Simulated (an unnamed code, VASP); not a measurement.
**Al31HO48 (V_Al-H) in two plane-wave programs**

Wanted: the spread between two codes on one cell, functional and k mesh. Of the first pair: The structure shown is the start of the unnamed-code relaxation below; VASP solves that cell, so the two are compared at the walk's first step.

Method: plane waves, with VASP 6.6.1 beside it; PBEsol, in the unnamed code.

### Step 1. Set-up

The cell holds 80 atoms: 31 Al, 48 O and 1 H. Its edges and angles: a = 10.280 Å, b = 10.280 Å, c = 10.280 Å, α = 55.3°, β = 55.3°, γ = 55.3°. It derives from Al2O3 (Al2O3 (R-3c)). Nearest the centre at fractional (0.426, 0.426, 0.426): H80 at 0.84 Å, O45 at 1.81 Å, O60 at 1.82 Å, O43 at 1.84 Å, O41 at 1.94 Å, O58 at 1.95 Å, O44 at 2.00 Å, Al1 at 2.68 Å.

### Step 2. The unnamed code: relaxation, PBEsol

The unnamed code runs on its default PAW (the set named soft_2) files.

The two programs are compared at the cell with which this relaxation starts, whose forces are those of its first step.

File input.yaml:

```yaml
crystal:
  lattice:
    - [4.77386743, 2.75619364, 8.67653806]
    - [-4.77386743, 2.75619364, 8.67653806]
    - [0.0, -5.51238729, 8.67653806]
  atoms:
    - { symbol: Al, position: [0.32396044, 0.32396044, 0.32396044] }
    - { symbol: Al, position: [0.07396044, 0.07396044, 0.07396044] }
    - { symbol: Al, position: [0.17603956, 0.17603956, 0.17603956] }
    - { symbol: O, position: [0.22207012, 0.02792988, 0.375] }
    - { symbol: O, position: [0.47207012, 0.125, 0.27792988] }
    - { symbol: O, position: [0.02792988, 0.375, 0.22207012] }
    - { symbol: O, position: [0.375, 0.22207012, 0.02792988] }
    - { symbol: O, position: [0.125, 0.27792988, 0.47207012] }
    - { symbol: O, position: [0.27792988, 0.47207012, 0.125] }
    - { symbol: Al, position: [0.32396044, 0.32396044, 0.82396044] }
    - { symbol: Al, position: [0.42603956, 0.42603956, 0.92603956] }
    - { symbol: Al, position: [0.07396044, 0.07396044, 0.57396044] }
    - { symbol: Al, position: [0.17603956, 0.17603956, 0.67603956] }
    - { symbol: O, position: [0.22207012, 0.02792988, 0.875] }
    - { symbol: O, position: [0.47207012, 0.125, 0.77792988] }
    - { symbol: O, position: [0.02792988, 0.375, 0.72207012] }
    - { symbol: O, position: [0.375, 0.22207012, 0.52792988] }
    - { symbol: O, position: [0.125, 0.27792988, 0.97207012] }
    - { symbol: O, position: [0.27792988, 0.47207012, 0.625] }
    - { symbol: Al, position: [0.32396044, 0.82396044, 0.32396044] }
    - { symbol: Al, position: [0.42603956, 0.92603956, 0.42603956] }
    - { symbol: Al, position: [0.07396044, 0.57396044, 0.07396044] }
    - { symbol: Al, position: [0.17603956, 0.67603956, 0.17603956] }
    - { symbol: O, position: [0.22207012, 0.52792988, 0.375] }
    - { symbol: O, position: [0.47207012, 0.625, 0.27792988] }
    - { symbol: O, position: [0.02792988, 0.875, 0.22207012] }
    - { symbol: O, position: [0.375, 0.72207012, 0.02792988] }
    - { symbol: O, position: [0.125, 0.77792988, 0.47207012] }
    - { symbol: O, position: [0.27792988, 0.97207012, 0.125] }
    - { symbol: Al, position: [0.32396044, 0.82396044, 0.82396044] }
    - { symbol: Al, position: [0.42603956, 0.92603956, 0.92603956] }
    - { symbol: Al, position: [0.07396044, 0.57396044, 0.57396044] }
    - { symbol: Al, position: [0.17603956, 0.67603956, 0.67603956] }
    - { symbol: O, position: [0.22207012, 0.52792988, 0.875] }
    - { symbol: O, position: [0.47207012, 0.625, 0.77792988] }
    - { symbol: O, position: [0.02792988, 0.875, 0.72207012] }
    - { symbol: O, position: [0.375, 0.72207012, 0.52792988] }
    - { symbol: O, position: [0.125, 0.77792988, 0.97207012] }
    - { symbol: O, position: [0.27792988, 0.97207012, 0.625] }
    - { symbol: Al, position: [0.82396044, 0.32396044, 0.32396044] }
    - { symbol: Al, position: [0.92603956, 0.42603956, 0.42603956] }
    - { symbol: Al, position: [0.57396044, 0.07396044, 0.07396044] }
    - { symbol: Al, position: [0.67603956, 0.17603956, 0.17603956] }
    - { symbol: O, position: [0.72207012, 0.02792988, 0.375] }
    - { symbol: O, position: [0.97207012, 0.125, 0.27792988] }
    - { symbol: O, position: [0.52792988, 0.375, 0.22207012] }
    - { symbol: O, position: [0.875, 0.22207012, 0.02792988] }
    - { symbol: O, position: [0.625, 0.27792988, 0.47207012] }
    - { symbol: O, position: [0.77792988, 0.47207012, 0.125] }
    - { symbol: Al, position: [0.82396044, 0.32396044, 0.82396044] }
    - { symbol: Al, position: [0.92603956, 0.42603956, 0.92603956] }
    - { symbol: Al, position: [0.57396044, 0.07396044, 0.57396044] }
    - { symbol: Al, position: [0.67603956, 0.17603956, 0.67603956] }
    - { symbol: O, position: [0.72207012, 0.02792988, 0.875] }
    - { symbol: O, position: [0.97207012, 0.125, 0.77792988] }
    - { symbol: O, position: [0.52792988, 0.375, 0.72207012] }
    - { symbol: O, position: [0.875, 0.22207012, 0.52792988] }
    - { symbol: O, position: [0.625, 0.27792988, 0.97207012] }
    - { symbol: O, position: [0.77792988, 0.47207012, 0.625] }
    - { symbol: Al, position: [0.82396044, 0.82396044, 0.32396044] }
    - { symbol: Al, position: [0.92603956, 0.92603956, 0.42603956] }
    - { symbol: Al, position: [0.57396044, 0.57396044, 0.07396044] }
    - { symbol: Al, position: [0.67603956, 0.67603956, 0.17603956] }
    - { symbol: O, position: [0.72207012, 0.52792988, 0.375] }
    - { symbol: O, position: [0.97207012, 0.625, 0.27792988] }
    - { symbol: O, position: [0.52792988, 0.875, 0.22207012] }
    - { symbol: O, position: [0.875, 0.72207012, 0.02792988] }
    - { symbol: O, position: [0.625, 0.77792988, 0.47207012] }
    - { symbol: O, position: [0.77792988, 0.97207012, 0.125] }
    - { symbol: Al, position: [0.82396044, 0.82396044, 0.82396044] }
    - { symbol: Al, position: [0.92603956, 0.92603956, 0.92603956] }
    - { symbol: Al, position: [0.57396044, 0.57396044, 0.57396044] }
    - { symbol: Al, position: [0.67603956, 0.67603956, 0.67603956] }
    - { symbol: O, position: [0.72207012, 0.52792988, 0.875] }
    - { symbol: O, position: [0.97207012, 0.625, 0.77792988] }
    - { symbol: O, position: [0.52792988, 0.875, 0.72207012] }
    - { symbol: O, position: [0.875, 0.72207012, 0.52792988] }
    - { symbol: O, position: [0.625, 0.77792988, 0.97207012] }
    - { symbol: O, position: [0.77792988, 0.97207012, 0.625] }
    - { symbol: H, position: [0.518791, 0.357068, 0.447435] }
  host:
    repeats: [2, 2, 2]
    atoms:
      - { symbol: Al, position: [0.64792089, 0.64792089, 0.64792089] }
      - { symbol: Al, position: [0.85207911, 0.85207911, 0.85207911] }
      # ... 8 more atoms of the perfect host
basis:
  ecutwfc: 420
  xc_grid: 2
hamiltonian:
  xc: pbesol
kpoints:
  mp_grid: { grid: [1, 1, 1], shift: [0.25, 0.25, 0.25] }
scf:
  occupations: { method: fixed }
  max_iter: 80
output:
  forces: true
  charged_corrections:
    epsilon: [3.3, 3.3, 3.26]
    static_epsilon: [9.72, 9.72, 11.81]
    defect_position: [0.426048, 0.426048, 0.426048]
relax:
  f_tol: 0.02
  max_steps: 80
  random_displacement: { amplitude: 0.05, seed: 6043 }
checkpoint:
  write: "../q0.relax.run"
  compress: false
  write_wavefunctions: true
  write_every: 100000
```

Launch:

```
> dft run input.yaml --threads 8 --pin off --max-ram 22609MiB --backend cpu --events-out ev --progress --plain --runs-dir out
```

Numbers of over 12 decimals in the logs are rounded to 6 here.

The program printed:

```text
Engine: dft, aarch64-unknown-linux-gnu
Pseudopotentials: kind: paw
Pseudopotential: Al, paw, valence charge 3, recommended cutoff 420 eV (normal), Al.paw
Pseudopotential: O, paw, valence charge 6, recommended cutoff 420 eV (normal), O.paw
Pseudopotential: H, paw, valence charge 1, recommended cutoff 420 eV (normal), H.paw
Functional definition: PBEsol
  exchange = pbesol_x
  correlation = pbesol_c
Crystal: 80 atoms, lattice volume = 684.980 Å³
Basis set: ecut = 420 eV, 13367 PW (Γ), exchange–correlation on 144×144×144 points (8 copies of the dense FFT grid, shifted against one another)
Bands: 271, of which v1, the nominal top of the filled ones, is band 191 counted from 1 (190 counted from 0)
Symmetry: 1 space group operations
k-points: 1
Non-local potential: Al, projectors of the file, l = 0: 2, l = 1: 2, l = 2: 1
Non-local potential: O, projectors of the file, l = 0: 2, l = 1: 2, l = 2: 1
Non-local potential: H, projectors of the file, l = 0: 2, l = 1: 1
PAW form: soft (Blöchl's): semilocal exchange-correlation on the pseudo side does not see the compensation charge
PAW frozen core: Al, regenerated for the run's functional, and the local potential with it (the file was generated under x = pbe(κ = 0.804, μ = 0.219515), c = pbe(β = 0.066725))
PAW frozen core: O, regenerated for the run's functional, and the local potential with it (the file was generated under x = pbe(κ = 0.804, μ = 0.219515), c = pbe(β = 0.066725))
PAW one-centre angular grid: Al, 110 points (default); XC on 64 Gauss nodes
PAW one-centre angular grid: O, 110 points (default); XC on 64 Gauss nodes
PAW one-centre angular grid: H, 110 points (default); XC on 64 Gauss nodes
Initial density: superposition of atomic densities (neutral atoms: chi_scale 0, normalization atom), corrected by the library's trained network
Initial wavefunctions: pseudopotential atomic-orbital guess
Functional: x = pbesol(κ = 0.804, μ = 0.123457), c = pbesol(β = 0.046)
SCF iter   1: F=—  HF=-43310.197795 eV  |F-HF|=—  |Δ(HF+E_count)|=         —  Δρ=3.21e-2  dr2=9.10e0  ethr=1.77e-3  ⟨swp⟩=5.0  Hψ=859  notcnv=0  defer=78
preconditioner: auto → Resta (q_TF=auto, 2.475 Å⁻¹)  ε∞=3.6  [insulator: Δε(μ)=0.045 eV  Ē_g=17.241 eV  n_scr=174 (ndim 8)  ℏωp=27.7 eV  f_vac=0.000  ε∞_Penn≈3.6]
SCF iter   2: F=—  HF=-43310.820819 eV  |F-HF|=—  |Δ(HF+E_count)|=   6.23e-1  Δρ=3.91e-2  dr2=1.07e1  ethr=1.77e-3  ⟨swp⟩=2.0  Hψ=466  notcnv=0  defer=78
SCF iter   3: F=—  HF=-43309.593149 eV  |F-HF|=—  |Δ(HF+E_count)|=    1.23e0  Δρ=3.16e-2  dr2=8.40e0  ethr=1.77e-3  ⟨swp⟩=2.0  Hψ=428  notcnv=0  defer=78
SCF iter   4: F=—  HF=-43309.125821 eV  |F-HF|=—  |Δ(HF+E_count)|=   4.67e-1  Δρ=2.65e-2  dr2=5.54e0  ethr=1.77e-3  ⟨swp⟩=2.0  Hψ=343  notcnv=0  defer=77
SCF iter   5: F=—  HF=-43309.232321 eV  |F-HF|=—  |Δ(HF+E_count)|=   1.07e-1  Δρ=2.87e-2  dr2=6.47e0  ethr=1.45e-3  ⟨swp⟩=2.0  Hψ=280  notcnv=0  defer=76
SCF iter   6: F=—  HF=-43308.860757 eV  |F-HF|=—  |Δ(HF+E_count)|=   3.72e-1  Δρ=1.41e-2  dr2=1.48e0  ethr=1.45e-3  ⟨swp⟩=2.0  Hψ=196  notcnv=0  defer=76
SCF iter   7: F=—  HF=-43309.107280 eV  |F-HF|=—  |Δ(HF+E_count)|=   2.47e-1  Δρ=2.89e-2  dr2=6.81e0  ethr=3.87e-4  ⟨swp⟩=3.0  Hψ=426  notcnv=0  defer=78  recentre
SCF iter   8: F=—  HF=-43308.795284 eV  |F-HF|=—  |Δ(HF+E_count)|=   3.12e-1  Δρ=9.37e-3  dr2=6.79e-1  ethr=3.87e-4  ⟨swp⟩=2.0  Hψ=342  notcnv=0  defer=77
SCF iter   9: F=—  HF=-43308.981556 eV  |F-HF|=—  |Δ(HF+E_count)|=   1.86e-1  Δρ=3.10e-2  dr2=7.56e0  ethr=1.78e-4  ⟨swp⟩=3.0  Hψ=282  notcnv=0  defer=77  recentre
SCF iter  10: F=—  HF=-43308.797602 eV  |F-HF|=—  |Δ(HF+E_count)|=   1.84e-1  Δρ=1.15e-2  dr2=9.79e-1  ethr=1.78e-4  ⟨swp⟩=2.0  Hψ=342  notcnv=0  defer=77
SCF iter  11: F=—  HF=-43308.782009 eV  |F-HF|=—  |Δ(HF+E_count)|=   1.56e-2  Δρ=8.62e-3  dr2=5.98e-1  ethr=1.78e-4  ⟨swp⟩=2.0  Hψ=196  notcnv=0  defer=76
SCF iter  12: F=—  HF=-43308.772547 eV  |F-HF|=—  |Δ(HF+E_count)|=   9.46e-3  Δρ=3.42e-3  dr2=8.66e-2  ethr=1.56e-4  ⟨swp⟩=1.0  Hψ=195  notcnv=0  defer=76
SCF iter  13: F=—  HF=-43308.773076 eV  |F-HF|=—  |Δ(HF+E_count)|=   5.29e-4  Δρ=5.12e-3  dr2=1.98e-1  ethr=2.27e-5  ⟨swp⟩=2.0  Hψ=196  notcnv=0  defer=76  recentre
SCF iter  14: F=—  HF=-43308.771266 eV  |F-HF|=—  |Δ(HF+E_count)|=   1.81e-3  Δρ=2.48e-3  dr2=4.98e-2  ethr=2.27e-5  ⟨swp⟩=2.0  Hψ=196  notcnv=0  defer=76
SCF iter  15: F=—  HF=-43308.770087 eV  |F-HF|=—  |Δ(HF+E_count)|=   1.18e-3  Δρ=1.20e-3  dr2=1.09e-2  ethr=1.30e-5  ⟨swp⟩=1.0  Hψ=195  notcnv=0  defer=76
SCF iter  16: F=—  HF=-43308.769860 eV  |F-HF|=—  |Δ(HF+E_count)|=   2.27e-4  Δρ=4.31e-4  dr2=7.83e-4  ethr=2.86e-6  ⟨swp⟩=1.0  Hψ=195  notcnv=0  defer=76
SCF iter  17: F=—  HF=-43308.770663 eV  |F-HF|=—  |Δ(HF+E_count)|=   8.04e-4  Δρ=1.73e-3  dr2=2.13e-2  ethr=2.05e-7  ⟨swp⟩=2.0  Hψ=418  notcnv=0  defer=76
SCF iter  18: F=—  HF=-43308.770396 eV  |F-HF|=—  |Δ(HF+E_count)|=   2.67e-4  Δρ=1.03e-3  dr2=8.04e-3  ethr=2.05e-7  ⟨swp⟩=2.0  Hψ=342  notcnv=0  defer=76
[...]
--- Relaxed structure (7 steps of the walk, 7 accepted, 0 SCFs on fresh bases) ---
  F+E_penalty+E_count = -43312.12449590 eV   max|allowed force component| = 1.355e-2 eV/Å
  atoms:
    - { symbol: Al, position: [0.328201, 0.329412, 0.328217] }
    - { symbol: Al, position: [0.073342, 0.075040, 0.073698] }
    - { symbol: Al, position: [0.177297, 0.175354, 0.175721] }
    - { symbol: O, position: [0.222397, 0.027823, 0.374134] }
    - { symbol: O, position: [0.471966, 0.125721, 0.276618] }
    - { symbol: O, position: [0.028705, 0.374544, 0.221815] }
    - { symbol: O, position: [0.374740, 0.222867, 0.026351] }
    - { symbol: O, position: [0.124491, 0.277064, 0.472328] }
    - { symbol: O, position: [0.276500, 0.473164, 0.124509] }
    - { symbol: Al, position: [0.322188, 0.324378, 0.824665] }
    - { symbol: Al, position: [0.423711, 0.427975, 0.927170] }
    - { symbol: Al, position: [0.074330, 0.075100, 0.572138] }
    - { symbol: Al, position: [0.172235, 0.176384, 0.677351] }
    - { symbol: O, position: [0.221360, 0.028190, 0.875059] }
    - { symbol: O, position: [0.471503, 0.126794, 0.776357] }
    - { symbol: O, position: [0.028027, 0.376335, 0.721288] }
    - { symbol: O, position: [0.371722, 0.209700, 0.530733] }
    - { symbol: O, position: [0.122926, 0.278500, 0.973481] }
    - { symbol: O, position: [0.265080, 0.476004, 0.638323] }
    - { symbol: Al, position: [0.323526, 0.823109, 0.324158] }
    - { symbol: Al, position: [0.426894, 0.927801, 0.423968] }
    - { symbol: Al, position: [0.074356, 0.573410, 0.074357] }
    - { symbol: Al, position: [0.175720, 0.679231, 0.170995] }
    - { symbol: O, position: [0.207311, 0.532334, 0.370022] }
    - { symbol: O, position: [0.475452, 0.637502, 0.265477] }
    - { symbol: O, position: [0.026812, 0.876839, 0.220947] }
    - { symbol: O, position: [0.375245, 0.722862, 0.026728] }
    - { symbol: O, position: [0.124869, 0.778889, 0.471456] }
    - { symbol: O, position: [0.277481, 0.973750, 0.123908] }
    - { symbol: Al, position: [0.325678, 0.823938, 0.822706] }
    - { symbol: Al, position: [0.426260, 0.925924, 0.925434] }
    - { symbol: Al, position: [0.086479, 0.570179, 0.566412] }
    - { symbol: Al, position: [0.177011, 0.676418, 0.676381] }
    - { symbol: O, position: [0.221988, 0.529942, 0.876208] }
    - { symbol: O, position: [0.472847, 0.625026, 0.777524] }
    - { symbol: O, position: [0.027475, 0.876230, 0.721584] }
    - { symbol: O, position: [0.376011, 0.722850, 0.526593] }
    - { symbol: O, position: [0.124963, 0.779767, 0.970893] }
    - { symbol: O, position: [0.277379, 0.969080, 0.625553] }
    - { symbol: Al, position: [0.829377, 0.325985, 0.319545] }
    - { symbol: Al, position: [0.927402, 0.425125, 0.427428] }
    - { symbol: Al, position: [0.572206, 0.075662, 0.074536] }
    - { symbol: Al, position: [0.677133, 0.173251, 0.175565] }
[...]
- { symbol: Al, position: [0.823056, 0.325904, 0.823642] }
    - { symbol: Al, position: [0.924681, 0.428120, 0.924812] }
    - { symbol: Al, position: [0.567133, 0.079881, 0.572268] }
    - { symbol: Al, position: [0.676402, 0.175266, 0.678756] }
[...]
- { symbol: Al, position: [0.823445, 0.824333, 0.325500] }
    - { symbol: Al, position: [0.925349, 0.925224, 0.427615] }
    - { symbol: Al, position: [0.568795, 0.568631, 0.084967] }
    - { symbol: Al, position: [0.675926, 0.677588, 0.176053] }
[...]
- { symbol: O, position: [0.625044, 0.778735, 0.472428] }
    - { symbol: O, position: [0.778592, 0.972264, 0.125136] }
    - { symbol: Al, position: [0.824445, 0.826385, 0.822413] }
    - { symbol: Al, position: [0.926074, 0.926736, 0.926193] }
    - { symbol: Al, position: [0.574262, 0.575670, 0.573558] }
    - { symbol: Al, position: [0.677948, 0.676522, 0.676694] }
    - { symbol: O, position: [0.721327, 0.528500, 0.876079] }
    - { symbol: O, position: [0.969592, 0.626729, 0.779634] }
    - { symbol: O, position: [0.528266, 0.875629, 0.721639] }
    - { symbol: O, position: [0.876658, 0.722399, 0.527743] }
    - { symbol: O, position: [0.625746, 0.779198, 0.969910] }
    - { symbol: O, position: [0.775984, 0.976381, 0.623988] }
    - { symbol: H, position: [0.526810, 0.382947, 0.456605] }
```

Elapsed: 51 s, on 8 threads of Arm Neoverse V2, shared host; peak memory 1.4 GiB.

(Part 1 of 3 ends here.)

[Lines on the potential files, build, host, timing and source positions are cut from VASP's logs without a mark.]

[Logs are printed without paths, hosts, clocks, repeated set-up lines and the standing remarks that a program may print on its own settings, such as how far it seeks lower states.]

[Hosts, paths, dates, database ids (printed as entryN), source tags and the programs' standing remarks are cut or masked in the printed files.]

[VASP runs that did not converge can be left out without a line of their own.]
